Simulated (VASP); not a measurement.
# EuAl2Ge2 (P-3m1) in VASP: a series of runs, part 2 of 2

VASP 6.6.1. The steps go on from the part before.

### Step 4. Single point, r2SCAN, collinear spin, ferromagnetic start

This run uses another cell than the first one, of 22.11 Å³/atom.

POSCAR reads:

```
EuAl2Ge2
1.0
    4.2220263456      0.0000000000      0.0000000000
   -2.1110131728      3.6563820708      0.0000000000
    0.0000000000      0.0000000000      7.1603908575
Eu Al Ge
1 2 2
Direct
    0.0000000000      0.0000000000      0.0000000000
    0.3333333333      0.6666666667      0.6297196381
    0.6666666667      0.3333333333      0.3702803619
    0.3333333333      0.6666666667      0.2663805299
    0.6666666667      0.3333333333      0.7336194701
```

INCAR.step1 reads:

```
SYSTEM = EuAl2Ge2
  ALGO = Normal
  EDIFF = 1E-4
  ENCUT = 520
  GGA = PE
  ISMEAR = 0
  ISPIN = 2
  LASPH = .True.
  LCHARG = .False.
  LMAXMIX = 6
  LREAL = .False.
  LWAVE = .True.
  MAGMOM = 7 0 0 0 0
  NBANDS = 38
  NELM = 150
  PREC = Accurate
  SIGMA = 0.1
```

INCAR.step2 reads:

```
SYSTEM = EuAl2Ge2
  ALGO = Normal
  EDIFF = 1E-7
  ENCUT = 520
  ISIF = 2
  ISMEAR = 0
  ISPIN = 2
  ISTART = 1
  LASPH = .True.
  LCHARG = .True.
  LELF = .True.
  LMAXMIX = 6
  LMIXTAU = .True.
  LORBIT = 11
  LREAL = .False.
  LVHAR = .True.
  LWAVE = .False.
  MAGMOM = 7 0 0 0 0
  METAGGA = R2SCAN
  NBANDS = 38
  NELM = 150
  PREC = Accurate
  SIGMA = 0.1
```

KPOINTS reads:

```
k-points
0
Gamma
  6 6 3
  0 0 0
```

Potentials or basis: VASP PAW PBE potentials, release 64 (Eu, Al, Ge_d).

Run with:

```sh
$ cat potpaw_PBE.64/Eu/POTCAR potpaw_PBE.64/Al/POTCAR potpaw_PBE.64/Ge_d/POTCAR > POTCAR
$ cp INCAR.step1 INCAR
$ mpirun -np 1 vasp_std > vasp.out
$ cp INCAR.step2 INCAR
$ mpirun -np 1 vasp_std > vasp.out
```

OUTCAR:

```text
SYSTEM = EuAl2Ge2
   EDIFF = 1E-7
   ENCUT = 520
   ISIF = 2
   ISMEAR = 0
   ISPIN = 2
   ISTART = 1
   LASPH = .True.
   LORBIT = 11
   LREAL = .False.
   METAGGA = R2SCAN
   NELM = 150
   PREC = Accurate

 ion  position               nearest neighbor table
   1  0.000  0.000  0.000-   4 3.10   5 3.10   5 3.10   4 3.10   5 3.10   4 3.10
   2  0.333  0.667  0.630-   5 2.55   5 2.55   5 2.55   4 2.60   3 3.06   3 3.06   3 3.06
   3  0.667  0.333  0.370-   4 2.55   4 2.55   4 2.55   5 2.60   2 3.06   2 3.06   2 3.06
   4  0.333  0.667  0.266-   3 2.55   3 2.55   3 2.55   2 2.60   1 3.10   1 3.10   1 3.10
   5  0.667  0.333  0.734-   2 2.55   2 2.55   2 2.55   3 2.60   1 3.10   1 3.10   1 3.10

  LATTYP: Found a hexagonal cell.
 ALAT       =     4.2220263456
 C/A-ratio  =     1.6959607239

  Lattice vectors:

[... 1567 lines left out ...]
  Direction    XX          YY          ZZ          XY          YZ          ZX
  --------------------------------------------------------------------------------------
  -------------------------------------------------------------------------------------
  Total       -0.1672885     -0.1672885     -0.2881846      0.0000000     -0.0000000      0.0000000
  in kB       -2.4247528     -2.4247528     -4.1770729      0.0000000     -0.0000000      0.0000000
  external PRESSURE =      -3.0088595 kB  Pullay stress =       0.0000000 kB

 VOLUME and BASIS-vectors are now :
 -----------------------------------------------------------------------------
  energy-cutoff  :      520.00
  volume of cell :      110.54
      direct lattice vectors                 reciprocal lattice vectors
     4.222026346  0.000000000  0.000000000     0.236853093  0.136747197  0.000000000
    -2.111013173  3.656382071  0.000000000     0.000000000  0.273494394  0.000000000
     0.000000000  0.000000000  7.160390858     0.000000000  0.000000000  0.139657181

 POSITION                                       TOTAL-FORCE (eV/Angst)
 -----------------------------------------------------------------------------------
      0.00000      0.00000      0.00000         0.000000      0.000000      0.000000
     -0.00000      2.43759      4.50904        -0.000000      0.000000     -0.000177
      2.11101      1.21879      2.65135        -0.000000     -0.000000      0.000177
     -0.00000      2.43759      1.90739         0.000000     -0.000000      0.011619
      2.11101      1.21879      5.25300         0.000000      0.000000     -0.011619
 -----------------------------------------------------------------------------------
    total drift:                               -0.000000      0.000000      0.000000

  FREE ENERGIE OF THE ION-ELECTRON SYSTEM (eV)
  ---------------------------------------------------
  free  energy   TOTEN  =       -83.5054110261 eV

  energy  without entropy=      -83.4939533768  energy(sigma->0) =      -83.49968220

 total charge

# of ion       s       p       d       f       tot
--------------------------------------------------
    1        2.042   5.790   0.345   6.633  14.810
    2        0.397   0.365   0.000   0.000   0.762
    3        0.397   0.365   0.000   0.000   0.762
    4        1.106   1.434   9.985   0.000  12.525
    5        1.106   1.434   9.985   0.000  12.525
--------------------------------------------------
tot          5.048   9.388  20.314   6.633  41.384

 magnetization (x)

# of ion       s       p       d       f       tot
--------------------------------------------------
    1       -0.022  -0.187   0.087   6.608   6.486
    2        0.001  -0.003   0.000   0.000  -0.002
    3        0.001  -0.003   0.000   0.000  -0.002
    4       -0.008  -0.031   0.006   0.000  -0.034
    5       -0.008  -0.031   0.006   0.000  -0.034
--------------------------------------------------
tot         -0.036  -0.255   0.098   6.608   6.415
```

OSZICAR.step1:

```text
N       E                     dE             d eps       ncg     rms          rms(c)
DAV:   1     0.416607950746E+03    0.41661E+03   -0.21646E+04  3608   0.477E+03
DAV:   2     0.724343257782E+02   -0.34417E+03   -0.30991E+03  3332   0.822E+02
DAV:   3    -0.183657215410E+02   -0.90800E+02   -0.88094E+02  3214   0.209E+02
DAV:   4    -0.269953269001E+02   -0.86296E+01   -0.85247E+01  4546   0.679E+01
DAV:   5    -0.279021782191E+02   -0.90685E+00   -0.90169E+00  4836   0.160E+01    0.335E+01
DAV:   6    -0.311799174012E+02   -0.32777E+01   -0.35105E+00  3860   0.166E+01    0.210E+01
DAV:   7    -0.302080148184E+02    0.97190E+00   -0.97015E-01  4310   0.831E+00    0.877E+00
DAV:   8    -0.301878832181E+02    0.20132E-01   -0.18079E-01  4162   0.474E+00    0.511E+00
DAV:   9    -0.302309618851E+02   -0.43079E-01   -0.40918E-01  4062   0.860E+00    0.535E+00
DAV:  10    -0.302281483646E+02    0.28135E-02   -0.46220E-01  3678   0.107E+01    0.352E+00
DAV:  11    -0.301781684514E+02    0.49980E-01   -0.56132E-02  4200   0.427E+00    0.147E+00
DAV:  12    -0.301672531881E+02    0.10915E-01   -0.17042E-02  4296   0.196E+00    0.540E-01
DAV:  13    -0.301662405052E+02    0.10127E-02   -0.64916E-03  4834   0.102E+00    0.288E-01
DAV:  14    -0.301662118404E+02    0.28665E-04   -0.16599E-03  4064   0.477E-01    0.142E-01
DAV:  15    -0.301662111616E+02    0.67881E-06   -0.11618E-04  2374   0.180E-01
   1 F= -.30166211E+02 E0= -.30158646E+02  d E =-.151295E-01  mag=     6.8860
```

It took 5.6 min on 1 thread of Intel Xeon 6975P-C (Granite Rapids), shared host; peak memory 0.38 GiB.

Results:

```
Free energy                                           : -83.5054 eV
Pressure                                              : -0.3 GPa
Largest force                                         : 0.012 eV/Å
Net moment                                            : 6.95 μB per cell
Site moments                                          : Eu +6.49; Al -0.00; Ge -0.03 μB
Valence electrons inside the program's atomic spheres : Eu 14.81; Al 0.76; Ge 12.53
```

Forces in eV/Å, atoms in the order of the input:
```
Eu   0.000  0.000  0.000
Al   0.000  0.000  0.000
Al   0.000  0.000  0.000
Ge   0.000  0.000  0.012
Ge   0.000  0.000 -0.012
```

Stress tensor (GPa, compression positive):
```
-0.24  0.00  0.00
 0.00 -0.24  0.00
 0.00  0.00 -0.42
```

Levels at points of the mesh, in eV from the Fermi level:
Spin up:
```tsv
k point	band 26	band 27	band 28	band 29	band 30	band 31	band 32	band 33
(0.00, 0.00, 0.00)	-0.26	-0.04	0.54	0.54	1.01	1.15	1.86	1.86
(0.50, 0.00, 0.00)	-0.33	-0.31	-0.28	-0.21	-0.20	2.11	2.70	3.52
```
Spin down:
```csv
k point,band 18,band 19,band 20,band 21,band 22,band 23,band 24,band 25,band 26,band 27
"(0.00, 0.00, 0.00)",-1.78,-1.78,-0.16,-0.05,-0.05,0.54,1.63,2.40,2.42,2.42
"(0.50, 0.00, 0.00)",-5.01,-2.79,-2.75,-2.44,-1.66,-0.16,2.51,2.71,4.11,4.39
```

Caveat: the PAW data sets were made with another functional, which shifts forces and pressure a little; spin-orbit coupling is left out, which moves the levels of the heavy elements; semilocal functionals describe open f shells poorly, which spoils levels, moments and volumes.

### Step 5. The runs side by side

| level | cell | gap on the mesh (eV) | pressure (GPa) | moment (μB) | largest force (eV/Å) |
| --- | --- | --- | --- | --- | --- |
| PBEsol+D3(BJ) | a = 4.164, b = 4.164, c = 6.833 Å, angles 90.0, 90.0, 120.0°, 5 atoms, atomic positions A | none | -0.1 | 6.80 | 0.01 |
| BLYP+D3(BJ) | a = 4.198, b = 4.198, c = 7.010 Å, angles 90.0, 90.0, 120.0°, 5 atoms, atomic positions B | none | 0.1 | 6.89 | 0.01 |
| r2SCAN | a = 4.222, b = 4.222, c = 7.160 Å, angles 90.0, 90.0, 120.0°, 5 atoms, atomic positions C | none | -0.3 | 6.95 | 0.01 |

Alike in all rows: task single point; potentials or basis VASP PAW PBE potentials, release 64 (Eu, Al, Ge_d); spin collinear, ferromagnetic start; k mesh 6 × 6 × 3; cutoff (eV) 520; smearing gaussian 0.1 eV.

Caveats: the PAW data sets were made with another functional, which shifts forces and pressure a little; spin-orbit coupling is left out, which moves the levels of the heavy elements; semilocal functionals describe open f shells poorly, which spoils levels, moments and volumes.

Absolute energies hang on the potentials; compare differences alone.
